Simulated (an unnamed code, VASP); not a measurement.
# Cross-check of Ga36N35 (V_N) between VASP and the unnamed code, part 2 of 2

One calculation is typed for both programs; each brings its own data sets. How far apart do they land? Of the first pair: The structure shown is the start of the unnamed-code relaxation below; VASP solves that cell, so the two are compared at the walk's first step.

VASP 6.6.1 and the unnamed code.

So far: The structure; the unnamed code: relaxation, r2SCAN.

### Step 3. VASP: single point, r2SCAN, start cell, pair 1

Level of this step: r2SCAN, spin-polarised from a ferromagnetic start; plane waves and PAW (Ga_d, N) (VASP).

The same cell, functional and mesh now go to VASP, with its own data sets.

Lines of VASP's logs that name or quote its potential files are left out.

INCAR

```
SYSTEM = Ga36N35
PREC = Accurate
ENCUT = 580
EDIFF = 1E-06
NELM = 200
ISMEAR = 0
SIGMA = 0.01
LREAL = Auto
ALGO = Normal
METAGGA = R2SCAN
LASPH = .TRUE.
NELECT = 641
NBANDS = 371
ISPIN = 2
MAGMOM = -0 0 0 0 -0 0 0 0 0 0 -0 -0 -0 0.01 0 0 0.01 0.02 0 0 -0 0 0 0 0 0 -0 0 -0 0.01 0 0 -0 0 0 0 0.04 -0 0 -0 0.02 0 0 0 0 0 0 0 0.02 0.02 0 0.02 0.02 -0 0.03 0.02 0 0 0 0 0 0 -0 0.02 0.02 0 0.02 0.04 0 0 -0
LORBIT = 11
LWAVE = .FALSE.
LCHARG = .FALSE.
ISIF = 2
ISYM = 0
NUPDOWN = 1
GGA_COMPAT = .FALSE.
LMIXTAU = .TRUE.
```

POSCAR

```
Ga36N35
1.0
    9.5498178172      0.0000000000      0.0000000000
   -4.7749089086      8.2703848312      0.0000000000
    0.0000000000      0.0000000000     10.3676634614
Ga N
36 35
Direct
    0.2191368908      0.1050737079      0.2500081151
    0.1077760447      0.2207877913      0.4955793578
    0.2187322195      0.1107566357      0.7533037727
    0.1157852357      0.2278007660      0.9993572842
    0.2232890695      0.4421801494      0.2455712427
    0.1139889425      0.5542668320      0.4960616265
    0.2278533929      0.4454448100      0.7501207991
    0.1085773741      0.5578942328      0.0023473504
    0.2232309837      0.7750546233      0.2458606039
    0.1061808547      0.8839975587      0.4980871552
    0.2234028211      0.7823094248      0.7465520104
    0.1064712794      0.8852066922      0.9967530330
    0.5535547792      0.1091847621      0.2539627188
    0.4420157406      0.2222387516      0.5038743801
    0.5543751291      0.1057991880      0.7513746978
    0.4393437880      0.2175231306      0.9979104779
    0.5538377305      0.4385527486      0.2499116614
    0.4400360628      0.5537831786      0.5029098426
    0.5587833194      0.4490722108      0.7466484641
    0.4423117136      0.5541459187      0.0040835178
    0.5507010063      0.7778356305      0.2477896789
    0.4455613828      0.8902850533      0.5042601951
    0.5554313519      0.7726363562      0.7484810853
    0.4394069719      0.8890759197      0.0003218217
    0.8912081072      0.1170441303      0.2489471239
    0.7830511534      0.2274380260      0.4997268690
    0.8920909283      0.1083383686      0.7502172528
    0.7822316549      0.2222387516      0.0021544429
    0.8940678296      0.4442356765      0.2496223001
    0.7741288018      0.5499139511      0.5009807677
    0.8872831200      0.4484676440      0.7481917241
    0.7787990023      0.5563223591      0.9948239580
    0.8947719632      0.7798911576      0.2486577626
    0.7826876514      0.8887131796      0.5009807677
    0.8949576738      0.7811002912      0.7498314378
    0.7717519709      0.8856903457      0.9995501917
    0.2253983418      0.1125703361      0.4338489590
    0.1083051185      0.2247779321      0.1901103375
    0.2255473132      0.1124494227      0.9419673040
    0.1063511279      0.2229642317      0.6872329553
    0.2162408302      0.4416964959      0.4382858314
    0.1142663454      0.5529367851      0.1893387075
    0.2279343895      0.4466539436      0.9393630528
    0.1050914267      0.5519694782      0.6875223165
    0.2251817967      0.7791656775      0.4421439813
    0.1103899562      0.8850857789      0.1915571437
    0.2218286214      0.7728781829      0.9357942642
    0.1075918982      0.8878667861      0.6917662814
    0.5510428053      0.1123285094      0.4374177477
    0.4384866988      0.2195786577      0.1871202713
    0.5508160148      0.1089429354      0.9410027666
    0.4417316710      0.2164349104      0.6892584840
    0.4415494943      0.5513649114      0.1913642363
    0.5497993034      0.4415755826      0.9393630528
    0.4390924734      0.5506394313      0.6888726690
    0.5528858163      0.7721527027      0.4361638490
    0.4456961694      0.8844812121      0.1873131788
    0.5512439533      0.7757801035      0.9412921278
    0.4394014683      0.8850857789      0.6855932416
    0.8940753030      0.1160768235      0.4390574614
    0.7791992883      0.2230851451      0.1926181350
    0.8892928703      0.1111193758      0.9331900130
    0.7732467874      0.2233269718      0.6872329553
    0.8838382524      0.4447193299      0.4374177477
    0.7769280228      0.5502766912      0.1894351613
    0.8903878020      0.4471375970      0.9335758280
    0.7807411342      0.5587406263      0.6918627352
    0.8837315686      0.7768683237      0.4359709415
    0.7823098751      0.8908896201      0.1910748750
    0.8886294110      0.7780774573      0.9427389340
    0.7810868683      0.8945170208      0.6895478452
```

KPOINTS

```
Points of the shifted mesh
1
Reciprocal
 0.2500000000  0.2500000000  0.2500000000 1
```

Potentials, in the order of the species: Ga_d and N (PBE family, release 64).

Started as:

```
$ export OMP_NUM_THREADS=3
$ mpirun -np 1 vasp_std
```

Numbers of over 12 decimals in the logs are rounded to 6 here.

The program printed:

```text
[banner, memory and clock lines left out]
running    1 mpi-ranks, on    1 nodes
[...]
Offloading initialized ...    1 GPUs detected
[...]
|                                                                             |
|               ----> ADVICE to this user running VASP <----                  |
|                                                                             |
|     You enforced a specific xc type in the INCAR file but a different       |
|     [... a line on the potential file left out ...]
|     I HOPE YOU KNOW WHAT YOU ARE DOING!                                     |
|                                                                             |

 LDA part: xc-table for (None), standard interpolation
 POSCAR, INCAR and KPOINTS ok, starting setup
[...]
entering main loop
       N       E                     dE             d eps       ncg     rms          rms(c)
DAV:   1     0.130105357100E+05    0.13011E+05   -0.24387E+05  1484   0.354E+03
DAV:   2     0.262654563776E+04   -0.10384E+05   -0.99299E+04  1484   0.103E+03
DAV:   3    -0.413692572893E+03   -0.30402E+04   -0.28634E+04  1724   0.357E+02
DAV:   4    -0.894352821436E+03   -0.48066E+03   -0.46476E+03  1600   0.138E+02
DAV:   5    -0.959333392708E+03   -0.64981E+02   -0.64403E+02  2536   0.497E+01BRMIX: very serious problems
 the old and the new charge density differ
 old charge density:   643.00000 new  641.00000
    0.425E+01
DAV:   6    -0.780677168565E+03    0.17866E+03   -0.19966E+02  2296   0.696E+01    0.131E+01
DAV:   7    -0.786730631311E+03   -0.60535E+01   -0.63140E+01  1688   0.189E+01    0.109E+01
DAV:   8    -0.787148195049E+03   -0.41756E+00   -0.91851E+00  1704   0.305E+01    0.463E+00
DAV:   9    -0.787589406975E+03   -0.44121E+00   -0.33391E+00  1832   0.112E+01    0.279E+00
[...]
DAV:  21    -0.787359368733E+03    0.10719E-04   -0.20452E-05  2096   0.300E-02    0.113E-02
DAV:  22    -0.787359370329E+03   -0.15961E-05   -0.67259E-06  1400   0.150E-02    0.904E-03
DAV:  23    -0.787359371240E+03   -0.91161E-06   -0.14037E-06   872   0.141E-02
   1 F= -.78735937E+03 E0= -.78735937E+03  d E =-.548467E-08  mag=     1.0000
```

OUTCAR, selected parts (step 3):

```text
  FREE ENERGIE OF THE ION-ELECTRON SYSTEM (eV)
  ---------------------------------------------------
  free  energy   TOTEN  =      -787.3593712404 eV

  energy  without entropy=     -787.3593712349  energy(sigma->0) =     -787.35937124

 magnetization (x)
# of ion       s       p       d       tot
------------------------------------------
    1       -0.001  -0.001   0.003   0.001
    2       -0.000  -0.000   0.002   0.001
    3       -0.001   0.003   0.003   0.004
    4       -0.001   0.000   0.002   0.001
    5       -0.001  -0.001   0.002   0.000
    6       -0.001   0.001   0.003   0.003
    7       -0.001   0.000   0.002   0.001
    8       -0.001  -0.000   0.002   0.001
    9       -0.001   0.000   0.002   0.001
   10       -0.002  -0.000   0.005   0.003
   11       -0.001   0.000   0.003   0.002
   12       -0.001  -0.001   0.002   0.000
   13       -0.001  -0.001   0.002   0.000
[...]
--------------------------------------------------
tot         -0.016   0.669   0.092   0.744

[... 1 further part left out ...]
```

The run ends at a pressure of -2.84 GPa, with forces up to 2.3 eV/Å.

### Step 4. Comparison

Known differences besides the potentials themselves: VASP starts from the moments at which the unnamed code ended; VASP keeps PBE cores, the unnamed code makes them for the functional; fixed occupations in the unnamed code, narrow Gaussian smearing in VASP; the cutoff is 500 eV in the unnamed code and 580 eV in VASP (PREC = Accurate, projectors in real space). Total energies have different zeros and are not compared.

Forces on 10 of the 71 atoms, those with the largest forces and the largest differences (eV/Å; atoms numbered as in POSCAR):

```tsv
atom	unnamed code x, y, z	VASP x, y, z
Ga6	-0.997, 0.624, 1.178	-1.041, 0.629, 1.180
Ga7	-2.077, -0.641, 0.482	-2.108, -0.645, 0.480
Ga14	0.112, -1.184, 0.083	0.119, -1.065, 0.041
Ga17	0.026, 0.443, -1.394	0.031, 0.459, -1.288
Ga18	-0.946, 0.491, -0.412	-0.847, 0.436, -0.454
Ga19	-0.053, -1.164, 1.285	-0.041, -1.180, 1.273
Ga21	1.680, -0.233, 0.287	1.722, -0.266, 0.296
Ga27	-1.281, 1.119, -0.187	-1.309, 1.125, -0.219
N55	1.232, 0.616, -0.867	1.238, 0.627, -0.849
N67	-1.096, 0.089, -1.238	-1.110, 0.100, -1.234
```

The forces differ by 23 meV/Å r.m.s., which is 3.4 % of the r.m.s. force of 0.678 eV/Å (both taken over all components). Moments aren't recorded for both runs of this pair, so they may hold unlike magnetic states. The cell carries a charge of +2 e against a uniform background, so its pressure also hangs on how the neutralising background is counted, and in a defect's cell a gap may be the spacing between its levels.

### Step 5. The unnamed code: relaxation, r2SCAN

This run makes the geometry at which the two programs are then compared.

The structure compared here is the end of the unnamed-code relaxation.

This is the run of step 2 again, met here at its other cell.

### Step 6. VASP: single point, r2SCAN, relaxed atoms in a fixed cell, pair 2

The same cell, functional and mesh now go to VASP, with its own data sets.

INCAR is that of step 3.

POSCAR

```
Ga36N35
1.0
    9.5498178171     -0.0000000087      0.0000000000
   -4.7749089011      8.2703848355      0.0000000000
    0.0000000000      0.0000000000     10.3676634600
Ga N
36 35
Direct
    0.2201700000      0.1099200000      0.2486600000
    0.1085800000      0.2205700000      0.5014900000
    0.2191400000      0.1094100000      0.7515600000
    0.1091900000      0.2211600000      0.0001800000
    0.2199600000      0.4425800000      0.2485900000
    0.1109600000      0.5557600000      0.5007300000
    0.2191800000      0.4418500000      0.7513000000
    0.1101600000      0.5554200000      0.0001900000
    0.2219000000      0.7771600000      0.2493400000
    0.1109700000      0.8877200000      0.5007900000
    0.2220100000      0.7769700000      0.7509400000
    0.1103800000      0.8879400000      0.0002400000
    0.5563400000      0.1100000000      0.2485200000
    0.4329400000      0.1999600000      0.5068400000
    0.5569400000      0.1093800000      0.7515000000
    0.4421400000      0.2193100000      0.9968600000
    0.5550500000      0.4441000000      0.2249100000
    0.4341800000      0.5639200000      0.5060800000
    0.5551100000      0.4436700000      0.7507200000
    0.4418900000      0.5560500000      0.9966600000
    0.5562400000      0.7788000000      0.2484900000
    0.4427200000      0.8871200000      0.5007200000
    0.5569100000      0.7794000000      0.7513500000
    0.4427900000      0.8879400000      0.0001600000
    0.8884700000      0.1104700000      0.2496400000
    0.7776400000      0.2208200000      0.5015800000
    0.8884500000      0.1103200000      0.7510200000
    0.7769500000      0.2212500000      0.0001900000
    0.8890200000      0.4428400000      0.2485100000
    0.7982300000      0.5656400000      0.5067900000
    0.8894200000      0.4420100000      0.7515400000
    0.7789000000      0.5562100000      0.9968700000
    0.8892100000      0.7790300000      0.2486900000
    0.7778200000      0.8897900000      0.5014900000
    0.8895500000      0.7798000000      0.7515500000
    0.7770000000      0.8889300000      0.0002000000
    0.2214200000      0.1116100000      0.4376000000
    0.1106200000      0.2214500000      0.1885900000
    0.2205000000      0.1101000000      0.9387700000
    0.1104200000      0.2211500000      0.6886100000
    0.2213400000      0.4423000000      0.4376600000
    0.1107200000      0.5550200000      0.1887900000
    0.2202600000      0.4434000000      0.9385800000
    0.1107000000      0.5547500000      0.6880100000
    0.2214100000      0.7770100000      0.4383000000
    0.1108500000      0.8882800000      0.1888000000
    0.2211000000      0.7770700000      0.9386300000
    0.1108100000      0.8880600000      0.6880300000
    0.5557900000      0.1114700000      0.4376300000
    0.4433400000      0.2203000000      0.1890400000
    0.5545500000      0.1101500000      0.9387300000
    0.4440700000      0.2216200000      0.6891700000
    0.4430800000      0.5556800000      0.1885900000
    0.5543500000      0.4438700000      0.9392800000
    0.4440500000      0.5545400000      0.6891100000
    0.5560300000      0.7766300000      0.4375400000
    0.4440400000      0.8882900000      0.1887700000
    0.5547100000      0.7777200000      0.9386500000
    0.4441800000      0.8880700000      0.6879900000
    0.8878900000      0.1104300000      0.4383000000
    0.7774900000      0.2216700000      0.1886200000
    0.8876400000      0.1104400000      0.9386700000
    0.7775300000      0.2214300000      0.6886300000
    0.8865600000      0.4425700000      0.4375800000
    0.7788600000      0.5559400000      0.1890000000
    0.8878700000      0.4436100000      0.9387800000
    0.7771500000      0.5548300000      0.6891900000
    0.8871300000      0.7773000000      0.4375900000
    0.7774100000      0.8883100000      0.1886000000
    0.8882400000      0.7778000000      0.9387700000
    0.7775500000      0.8883400000      0.6886200000
```

KPOINTS is that of step 3.

The program printed:

```text
[banner, memory and clock lines left out]
running    1 mpi-ranks, on    1 nodes
[...]
Offloading initialized ...    1 GPUs detected
[...]
[... a notice as in an earlier step ...]

 LDA part: xc-table for (None), standard interpolation
 POSCAR, INCAR and KPOINTS ok, starting setup
[...]
entering main loop
       N       E                     dE             d eps       ncg     rms          rms(c)
DAV:   1     0.130387238860E+05    0.13039E+05   -0.24385E+05  1484   0.354E+03
DAV:   2     0.264632692850E+04   -0.10392E+05   -0.99527E+04  1484   0.103E+03
DAV:   3    -0.411499295883E+03   -0.30578E+04   -0.28836E+04  1724   0.358E+02
DAV:   4    -0.889666473778E+03   -0.47817E+03   -0.46312E+03  1560   0.138E+02
DAV:   5    -0.961030625000E+03   -0.71364E+02   -0.70594E+02  2552   0.509E+01BRMIX: very serious problems
 the old and the new charge density differ
 old charge density:   643.00000 new  641.00000
    0.425E+01
DAV:   6    -0.782845510387E+03    0.17819E+03   -0.19894E+02  2264   0.650E+01    0.132E+01
DAV:   7    -0.789283331002E+03   -0.64378E+01   -0.72522E+01  1712   0.166E+01    0.112E+01
DAV:   8    -0.789799994570E+03   -0.51666E+00   -0.85141E+00  1832   0.258E+01    0.374E+00
DAV:   9    -0.789798190199E+03    0.18044E-02   -0.24371E+00  1768   0.108E+01    0.212E+00
[...]
DAV:  20    -0.789734909828E+03   -0.46521E-05   -0.62683E-06  1328   0.113E-02    0.388E-03
DAV:  21    -0.789734914412E+03   -0.45842E-05   -0.39581E-06  1200   0.141E-02    0.181E-03
DAV:  22    -0.789734915344E+03   -0.93250E-06   -0.10501E-06   896   0.564E-03
   1 F= -.78973492E+03 E0= -.78973492E+03  d E =-.172142E-15  mag=     1.0000
```

Parts of OUTCAR (step 6):

```text
  FREE ENERGIE OF THE ION-ELECTRON SYSTEM (eV)
  ---------------------------------------------------
  free  energy   TOTEN  =      -789.7349153442 eV

  energy  without entropy=     -789.7349153442  energy(sigma->0) =     -789.73491534

 magnetization (x)
# of ion       s       p       d       tot
------------------------------------------
    1       -0.000  -0.001   0.000  -0.001
    2        0.000  -0.001   0.000  -0.000
    3       -0.000   0.001   0.001   0.001
    4        0.000  -0.000   0.000   0.000
    5       -0.000  -0.001   0.000  -0.001
    6        0.001   0.003   0.002   0.006
    7       -0.000   0.001   0.001   0.002
    8       -0.000  -0.000   0.000   0.000
    9       -0.000  -0.000   0.000   0.000
   10       -0.002   0.002   0.005   0.005
   11       -0.000  -0.000   0.000  -0.000
   12       -0.000  -0.000   0.000  -0.000
   13       -0.000  -0.001   0.000  -0.001
[...]
--------------------------------------------------
tot          0.027   0.455   0.051   0.532

[... 1 part as in an earlier step ...]
```

The run ends at a pressure of -2.23 GPa, with forces up to 0.076 eV/Å.

### Step 7. Differences

What differs besides the data sets and the points named for the pairs above, as far as they apply: site moments are counted in spheres of each program's own size. Total energies have different zeros and are not compared.

Compared:

```tsv
quantity	unnamed code	VASP	difference
total moment, fixed by the input (μB)	1.00	1.00	0.00
moment on Ga18 (μB)	0.02	0.06	-0.04
```

The cell carries a charge of +2 e against a uniform background, so its pressure also hangs on how the neutralising background is counted, and in a defect's cell a gap may be the spacing between its levels.

### Step 8. What came out

| Item | Value |
| --- | --- |
| r.m.s. force difference (single point, r2SCAN, start cell, pair 1) | 3.4 % of the r.m.s. force |
| difference in moment on Ga18 (single point, r2SCAN, relaxed atoms in a fixed cell, pair 2) | -0.045 μB |

The r.m.s. force difference is 3.4 % of the r.m.s. force (single point, r2SCAN, start cell, pair 1), beyond the 3 % picked in this series as the mark of a large difference. What causes the difference of the single point, r2SCAN, start cell, pair 1 pair stays open here. How closely two codes agree says nothing of how well the functional describes the real material.

[Lines on the potential files, build, host, timing and source positions are cut from VASP's logs without a mark.]

[Logs are printed without paths, hosts, clocks, repeated set-up lines and the standing remarks that a program may print on its own settings, such as how far it seeks lower states.]

[Hosts, paths, dates, database ids (printed as entryN), source tags and the programs' standing remarks are cut or masked in the printed files.]

[VASP runs that did not converge can be left out without a line of their own.]
